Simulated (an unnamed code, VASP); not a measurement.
# BaSi2: VASP beside the unnamed code

Aim: how closely do two programs agree when they are given the same cell, functional and k mesh? The cell is taken from a series of runs on this material, whose earlier steps may have relaxed or scaled it; both programs get it as it stands.

Method: plane waves, with VASP 6.6.1 beside it; single point at PBEsol, in the unnamed code.

**1. Set-up**

It takes space group P-3m1 (No. 164, trigonal). The conventional cell has a = 4.047 Å, b = 4.047 Å, c = 5.330 Å, α = 90.00°, β = 90.00°, γ = 120.00°. Nearest to Ba lie 12 Si at 3.28 to 3.82 Å. Nearest to Si lie 3 Si at 2.45 Å and 6 Ba at 3.28 to 3.82 Å. Farther neighbours are not listed.

Coordinates:

```cif
data_structure
_symmetry_space_group_name_H-M 'P 1'
_symmetry_Int_Tables_number 1
_cell_length_a 4.0470
_cell_length_b 4.0470
_cell_length_c 5.3300
_cell_angle_alpha 90.000
_cell_angle_beta 90.000
_cell_angle_gamma 120.000
_cell_volume 75.60
loop_
_atom_site_label
_atom_site_type_symbol
_atom_site_fract_x
_atom_site_fract_y
_atom_site_fract_z
_atom_site_occupancy
Ba1 Ba 0.00000 0.00000 0.00000 1
Si2 Si 0.66667 0.33333 0.56800 1
Si3 Si 0.33333 0.66667 0.43200 1
```

**2. VASP: single point, PBEsol**

A single point gives forces, pressure and levels at one fixed geometry, so differences don't come from the geometry; what else differs is listed under the comparison.

Lines of VASP's logs that name or quote its potential files are left out.

File INCAR:

```
SYSTEM = BaSi2
PREC = Accurate
ENCUT = 520
EDIFF = 1E-06
NELM = 100
ISMEAR = 0
SIGMA = 0.05
LREAL = .FALSE.
ALGO = Normal
GGA = PS
NBANDS = 15
LORBIT = 11
LWAVE = .FALSE.
LCHARG = .FALSE.
KPAR = 2
ISIF = 2
```

File POSCAR:

```
BaSi2
1.0
    4.0470000000      0.0000000000      0.0000000000
   -2.0235000000      3.5048048091      0.0000000000
    0.0000000000      0.0000000000      5.3300000000
Ba Si
1 2
Direct
    0.0000000000      0.0000000000      0.0000000000
    0.6666666667      0.3333333333      0.5680000000
    0.3333333333      0.6666666667      0.4320000000
```

File KPOINTS:

```
Automatic mesh
0
Gamma
6 6 4
0 0 0
```

Potentials, in the order of the species: Ba_sv_GW and Si_GW (PBE family, release 64).

Command:

```
$ mpirun -np 2 vasp_std
```

Numbers of over 12 decimals in the logs are rounded to 6 here.

The log of the run:

```text
[banner, memory and clock lines left out]
running    2 mpi-ranks, on    1 nodes
 distrk:  each k-point on    1 cores,    2 groups
 distr:  one band on    1 cores,    1 groups

 POSCAR found type information on POSCAR BaSi
 POSCAR found :  2 types and       3 ions
|                                                                             |
|               ----> ADVICE to this user running VASP <----                  |
|                                                                             |
|     You enforced a specific xc type in the INCAR file but a different       |
|     [... a line on the potential file left out ...]
|     I HOPE YOU KNOW WHAT YOU ARE DOING!                                     |
|                                                                             |

 LDA part: xc-table for (Slater+PW92), standard interpolation
 POSCAR, INCAR and KPOINTS ok, starting setup
 FFT: planning ... GRIDC
 FFT: planning ... GRID_SOFT
 FFT: planning ... GRID
 WAVECAR not read
 entering main loop
       N       E                     dE             d eps       ncg     rms          rms(c)
DAV:   1     0.136373423266E+03    0.13637E+03   -0.66283E+03   720   0.106E+03
DAV:   2     0.920597408558E+00   -0.13545E+03   -0.12998E+03  1028   0.324E+02
DAV:   3    -0.160377614980E+02   -0.16958E+02   -0.16224E+02  1240   0.109E+02
DAV:   4    -0.166753273264E+02   -0.63757E+00   -0.63362E+00  1163   0.214E+01
DAV:   5    -0.166887259943E+02   -0.13399E-01   -0.13390E-01  1207   0.379E+00    0.404E+00
DAV:   6    -0.163561421247E+02    0.33258E+00   -0.48822E-01  1022   0.334E+00    0.210E+00
DAV:   7    -0.162917393171E+02    0.64403E-01   -0.39200E-01  1202   0.322E+00    0.839E-01
DAV:   8    -0.162883775131E+02    0.33618E-02   -0.31211E-02  1053   0.122E+00    0.586E-01
DAV:   9    -0.162880029956E+02    0.37452E-03   -0.25809E-03  1251   0.439E-01    0.706E-02
DAV:  10    -0.162877474106E+02    0.25558E-03   -0.56562E-04   973   0.125E-01    0.320E-02
DAV:  11    -0.162877482117E+02   -0.80111E-06   -0.18942E-04  1189   0.804E-02    0.256E-02
DAV:  12    -0.162877460241E+02    0.21876E-05   -0.70562E-06  1017   0.223E-02    0.108E-02
DAV:  13    -0.162877454349E+02    0.58928E-06   -0.18874E-06   781   0.891E-03
   1 F= -.16287745E+02 E0= -.16286338E+02  d E =-.281446E-02
```

From OUTCAR (step 2):

```text
ion  position               nearest neighbor table
   1  0.000  0.000  0.000-
   2  0.667  0.333  0.568-   3 2.45   3 2.45   3 2.45
   3  0.333  0.667  0.432-   2 2.45   2 2.45   2 2.45

  LATTYP: Found a hexagonal cell.
 ALAT       =     4.0470000000
 C/A-ratio  =     1.3170249568

 Subroutine GETGRP returns: Found 12 space group operations
 (whereof 12 operations were pure point group operations)

The static configuration has the point symmetry D_3d.

 Found     24 irreducible k-points:

   k-points           NKPTS =     24   k-points in BZ     NKDIM =     24   number of bands    NBANDS=     15

   dimension x,y,z NGX =    30 NGY =   30 NGZ =   40
   dimension x,y,z NGXF=    60 NGYF=   60 NGZF=   80

   ENCUT  =  520.0 eV  38.22 Ry    6.18 a.u.   7.52  7.52  9.91*2*pi/ulx,y,z

   NELECT =      18.0000    total number of electrons

 k-points in reciprocal lattice and weights: Automatic mesh
   0.00000000  0.00000000  0.00000000       0.007
   0.16666667 -0.00000000  0.00000000       0.042
   0.33333333  0.00000000  0.00000000       0.042
   0.50000000 -0.00000000  0.00000000       0.021
   0.16666667  0.16666667  0.00000000       0.042
   0.33333333  0.16666667  0.00000000       0.083
   0.33333333  0.33333333  0.00000000       0.014
   0.00000000  0.00000000  0.25000000       0.014
   0.16666667 -0.00000000  0.25000000       0.042
[...]
0.33333333  0.16666667  0.50000000       0.083
   0.33333333  0.33333333  0.50000000       0.014

 average (electrostatic) potential at core
       1 -79.9764       2 -66.4830       3 -66.4830

 E-fermi :   6.1462

 k-point     1 :       0.0000    0.0000    0.0000
  band No.  band energies     occupation
    ...
      5      -4.6029      2.00000
      6       3.3247      2.00000
      7       4.5956      2.00000
      8       4.5956      2.00000
      9       5.0350      2.00000
     10       6.6786      0.00000
     11       8.3229      0.00000
     12       8.3229      0.00000
     13       9.6514      0.00000
     14       9.6515      0.00000
    ...

 k-point     2 :       0.1667   -0.0000    0.0000
  band No.  band energies     occupation
    ...
      5      -4.2071      2.00000
      6       2.3202      2.00000
      7       3.7705      2.00000
      8       4.2888      2.00000
      9       5.5371      2.00000
     10       7.1316      0.00000
     11       8.5850      0.00000
     12       8.6410      0.00000
     13       8.9390      0.00000
     14       9.1208      0.00000
    ...

 k-point     3 :       0.3333    0.0000    0.0000
  band No.  band energies     occupation
    ...
      5      -3.2497      2.00000
      6       0.2767      2.00000
      7       3.2862      2.00000
      8       3.8105      2.00000
      9       5.6657      2.00000
     10       6.6647      0.00000
     11       7.6838      0.00000
     12       8.5387      0.00000
     13       9.0442      0.00000
     14      10.8229      0.00000
    ...

  Total       -0.4414068     -0.4414068     -1.0336588      0.0000000      0.0000000      0.0000000
  in kB       -9.3546035     -9.3546035    -21.9060228      0.0000000      0.0000000      0.0000000
  external PRESSURE =     -13.5384099 kB  Pullay stress =       0.0000000 kB

  energy-cutoff  :      520.00
  volume of cell :       75.60
      direct lattice vectors                 reciprocal lattice vectors
     4.047000000  0.000000000  0.000000000     0.247096615  0.142661297  0.000000000
    -2.023500000  3.504804809  0.000000000     0.000000000  0.285322594  0.000000000
     0.000000000  0.000000000  5.330000000     0.000000000  0.000000000  0.187617261

 POSITION                                       TOTAL-FORCE (eV/Angst)
 -----------------------------------------------------------------------------------
      0.00000      0.00000      0.00000         0.000000      0.000000      0.000000
      2.02350      1.16827      3.02744        -0.000000      0.000000     -0.281299
     -0.00000      2.33654      2.30256         0.000000     -0.000000      0.281299
 -----------------------------------------------------------------------------------
    total drift:                                0.000000     -0.000000      0.000000

  FREE ENERGIE OF THE ION-ELECTRON SYSTEM (eV)
  ---------------------------------------------------
  free  energy   TOTEN  =       -16.2877454349 eV

  energy  without entropy=      -16.2849309768  energy(sigma->0) =      -16.28633821

 total charge
# of ion       s       p       d       f       tot
--------------------------------------------------
    1        1.820   4.478   0.184   0.014   6.496
    2        0.768   0.844   0.046   0.000   1.657
    3        0.768   0.844   0.046   0.000   1.657
--------------------------------------------------
tot          3.355   6.165   0.276   0.014   9.810

[... 3 further parts left out ...]
```

The run ends at a pressure of -1.35 GPa, with forces up to 0.28 eV/Å.

**3. The unnamed code: single point, PBEsol**

The unnamed code runs on its default PAW (the set named soft_2) files.

The same cell, functional, mesh and smearing now go to the unnamed code, which takes its cutoff from its data sets.

File input.yaml:

```yaml
crystal:
  lattice:
    - [4.047, 0.0, 0.0]
    - [-2.0235, 3.5048048091, 0.0]
    - [0.0, 0.0, 5.33]
  atoms:
    - { symbol: Ba, position: [0.0, 0.0, 0.0] }
    - { symbol: Si, position: [0.6666666667, 0.3333333333, 0.568] }
    - { symbol: Si, position: [0.3333333333, 0.6666666667, 0.432] }
hamiltonian:
  xc: pbesol
  pseudopotentials: { kind: paw }
kpoints:
  mp_grid: { grid: [6, 6, 4] }
scf:
  occupations: { method: gaussian, width: 0.05 }
  n_extra_bands: 4
output:
  forces: true
  stress: true
  eigenvalues: true
```

Command:

```
$ dft run input.yaml --threads 2 --pin off --max-ram 4608MiB --backend cpu --events-out ev --progress --plain --runs-dir out
```

The log of the run:

```text
scf.n_extra_bands = 4 over 9 filled bands (N_el = 18.0): the run solves 13 bands
Engine: dft, aarch64-unknown-linux-gnu
Pseudopotentials: kind: paw
Pseudopotential: Ba, paw, valence charge 10, recommended cutoff 420 eV (normal), Ba.paw
Pseudopotential: Si, paw, valence charge 4, recommended cutoff 420 eV (normal), Si.paw
Functional definition: PBEsol
  exchange = pbesol_x
  correlation = pbesol_c
Crystal: 3 atoms, lattice volume = 75.600 Å³
Basis set: ecut = 420 eV, 1457 PW (Γ), exchange–correlation on 60×60×72 points (8 copies of the dense FFT grid, shifted against one another)
Bands: 13, of which v1, the nominal top of the filled ones, is band 9 counted from 1 (8 counted from 0)
Symmetry: 12 space group operations
Space group: P-3m1 (ITA 164), of the structure as read, at distance tolerance 4.2e-5 Å
k-points: 24 of 144
Non-local potential: Ba, projectors of the file, l = 0: 3, l = 1: 2, l = 2: 2, l = 3: 2
Non-local potential: Si, projectors of the file, l = 0: 2, l = 1: 2, l = 2: 2
PAW form: soft (Blöchl's): semilocal exchange-correlation on the pseudo side does not see the compensation charge
PAW frozen core: Ba, regenerated for the run's functional, and the local potential with it (the file was generated under x = pbe(κ = 0.804, μ = 0.219515), c = pbe(β = 0.066725))
PAW frozen core: Si, regenerated for the run's functional, and the local potential with it (the file was generated under x = pbe(κ = 0.804, μ = 0.219515), c = pbe(β = 0.066725))
PAW one-centre angular grid: Ba, 194 points (default); XC on 64 Gauss nodes
PAW one-centre angular grid: Si, 110 points (default); XC on 64 Gauss nodes
Initial density: superposition of atomic densities (neutral atoms: chi_scale 0, normalization atom), corrected by the library's trained network
Initial wavefunctions: pseudopotential atomic-orbital guess
Functional: x = pbesol(κ = 0.804, μ = 0.123457), c = pbesol(β = 0.046)
SCF iter   1: F=—  HF=-7106.898354 eV  |F-HF|=—  |Δ(HF+E_count)|=         —  Δρ=3.91e-3  dr2=2.33e-2  ethr=1.77e-3  ⟨swp⟩=7.0  Hψ=2283  notcnv=0
preconditioner: auto → Kerker (q_TF=auto, 2.148 Å⁻¹)  [metal: Δε(μ)=0.047 eV  Ē_g=9.843 eV  σ=0.050 eV  W_gap=0.49  n_scr=20 (ndim 8)  ℏωp=17.1 eV  f_vac=0.000  D(μ)=2.14/eV (n_scr^D=20)]
SCF iter   2: F=—  HF=-7106.893974 eV  |F-HF|=—  |Δ(HF+E_count)|=   4.38e-3  Δρ=2.40e-3  dr2=9.06e-3  ethr=1.30e-4  ⟨swp⟩=1.4  Hψ=515  notcnv=0
SCF iter   3: F=—  HF=-7106.891774 eV  |F-HF|=—  |Δ(HF+E_count)|=   2.20e-3  Δρ=2.93e-4  dr2=4.61e-5  ethr=5.04e-5  ⟨swp⟩=2.1  Hψ=417  notcnv=0
SCF iter   4: F=—  HF=-7106.891763 eV  |F-HF|=—  |Δ(HF+E_count)|=   1.05e-5  Δρ=1.08e-4  dr2=9.32e-6  ethr=2.56e-7  ⟨swp⟩=2.5  Hψ=480  notcnv=0
SCF iter   5: F=—  HF=-7106.891767 eV  |F-HF|=—  |Δ(HF+E_count)|=   3.35e-6  Δρ=1.86e-5  dr2=2.74e-7  ethr=5.18e-8  ⟨swp⟩=2.0  Hψ=411  notcnv=0
SCF iter   6: F=-7106.891767 eV  HF=-7106.891767 eV  |F-HF|=1.79e-9  |Δ(HF+E_count)|=   1.49e-7  Δρ=2.41e-6  dr2=4.47e-9  ethr=5.56e-10  ⟨swp⟩=6.0  Hψ=1746  notcnv=0
SCF 1 converged in 6 iterations: F = -7106.891767 eV  dr2 = 4.47e-9
  greatest PAW one-centre occupation: 0.955 electrons in one spin orbital (limit 2), on the Ba atom at site 0 (counted from 0), in its partial waves of l = 0
SCF converged after 6 iterations
Free energy (F): -7106.891767 eV
Harris-Foulkes:  -7106.891767 eV  (|F-HF|=1.79e-9)
Internal energy: -7106.888923 eV  (E = F + TS)
E sigma→0 (E₀):  -7106.890345 eV
Entropy (-TS):   -0.002844 eV (-0.948 meV/atom)
Fermi energy:    8.619742 eV
--- Per-component energies (eV) ---
  E_band       = -20.148402
  E_kinetic    = 249.071557
  E_local      = -288.416076  (includes V_loc(G=0)·N_el)
  E_nonlocal   = 110.004772
  E_hartree    = 90.391580
  E_xc         = -276.787122
  E_vxc        = -230.085865  (∫ρ·V_xc dr)
  E_paw        = -6137.968255  (= ΣΔE_a)
  E_vpaw       = -41.506457  (= ΣTr[D̂ρ^β])
  E_aug_tail   = 0.000011  (compensation charges beyond the density's cutoff)
  E_ewald      = -853.399945
  E_core_change = 0.214554  (= ΣΔE_core)
  E_smearing   = -0.002844  (= −TS)
  E_closure    = 0.000000  (closes the sum)
  Σ components = -7106.891767   (vs F -7106.891767, Δ=0.00e0)
--- Forces (eV/Å), atoms counted from 1 ---
  atom   1  Ba     0.00000000    -0.00000000     0.00000000
  atom   2  Si    -0.00000000     0.00000000    -0.28007763
  atom   3  Si     0.00000000    -0.00000000     0.28007763
  max |Σ_I F_I| component: 5.55e-17 eV/Å
--- Stress (GPa, compression-positive) ---
       -0.960517       0.000000      -0.000000
        0.000000      -0.960517      -0.000000
       -0.000000       0.000000      -2.197810
  P = ⅓ Tr σ = -1.3729 GPa (-13.729 kbar)
--- Band table (eV; the first three rows and the last of 24) ---
  k-point 0: bands = [... 5 lower, 5.7970, 7.0688, 7.0688, 7.5090, 9.1516, 10.7953, 10.7953, 12.1231]
  k-point 1: bands = [... 5 lower, 4.7753, 7.1718, 7.1718, 8.5109, 9.2810, 10.0992, 10.0992, 11.5012]
  k-point 2: bands = [... 5 lower, 4.0085, 7.2918, 7.2918, 9.2040, 9.6554, 9.6554, 9.9792, 10.6001]
  k-point 23: bands = [... 5 lower, 0.6976, 4.8088, 7.3496, 7.3496, 10.5393, 11.8205, 11.8205, 12.7488]
```

It took 1.3 s on 2 threads of Arm Neoverse V2, shared host; peak memory 0.34 GiB.

The run ends at a pressure of -1.37 GPa, with forces up to 0.28 eV/Å.

**4. Comparison**

Known differences besides the PAW data sets themselves: the cutoff is 420 eV in the unnamed code and 520 eV in VASP; the unnamed code makes its cores anew for this functional, VASP keeps those of its PBE data sets; VASP leaves aspherical gradient terms in its spheres out (LASPH is not set), the unnamed code keeps them. Total energies have different zeros and are not compared.

Both answers:

```tsv
quantity	unnamed code	VASP	difference
pressure (GPa)	-1.37	-1.35	-0.02
```

Forces (eV/Å; atoms numbered as in POSCAR):

```tsv
atom	unnamed code x, y, z	VASP x, y, z
Ba1	0.000, 0.000, 0.000	0.000, 0.000, 0.000
Si2	0.000, 0.000, -0.280	0.000, 0.000, -0.281
Si3	0.000, 0.000, 0.280	0.000, 0.000, 0.281
```

The forces differ by 0.6 meV/Å r.m.s., which is 0.4 % of the r.m.s. force of 0.13 eV/Å (both taken over all components). The unnamed code's pressure holds a Pulay correction of 0.01 GPa; VASP's holds none.

**5. Summary of results**

* r.m.s. force difference (single point, PBEsol): 0.58 meV/Å

**Reading.** The r.m.s. force difference is 0.58 meV/Å (single point, PBEsol), within the 12 meV/Å picked in this series as the mark of a large difference. Differences of this kind measure data sets and numerical settings, not the functional's error against experiment.

[Lines on the potential files, build, host, timing and source positions are cut from VASP's logs without a mark.]

[Logs are printed without paths, hosts, clocks, repeated set-up lines and the standing remarks that a program may print on its own settings, such as how far it seeks lower states.]

[Hosts, paths, dates, database ids (printed as entryN), source tags and the programs' standing remarks are cut or masked in the printed files.]
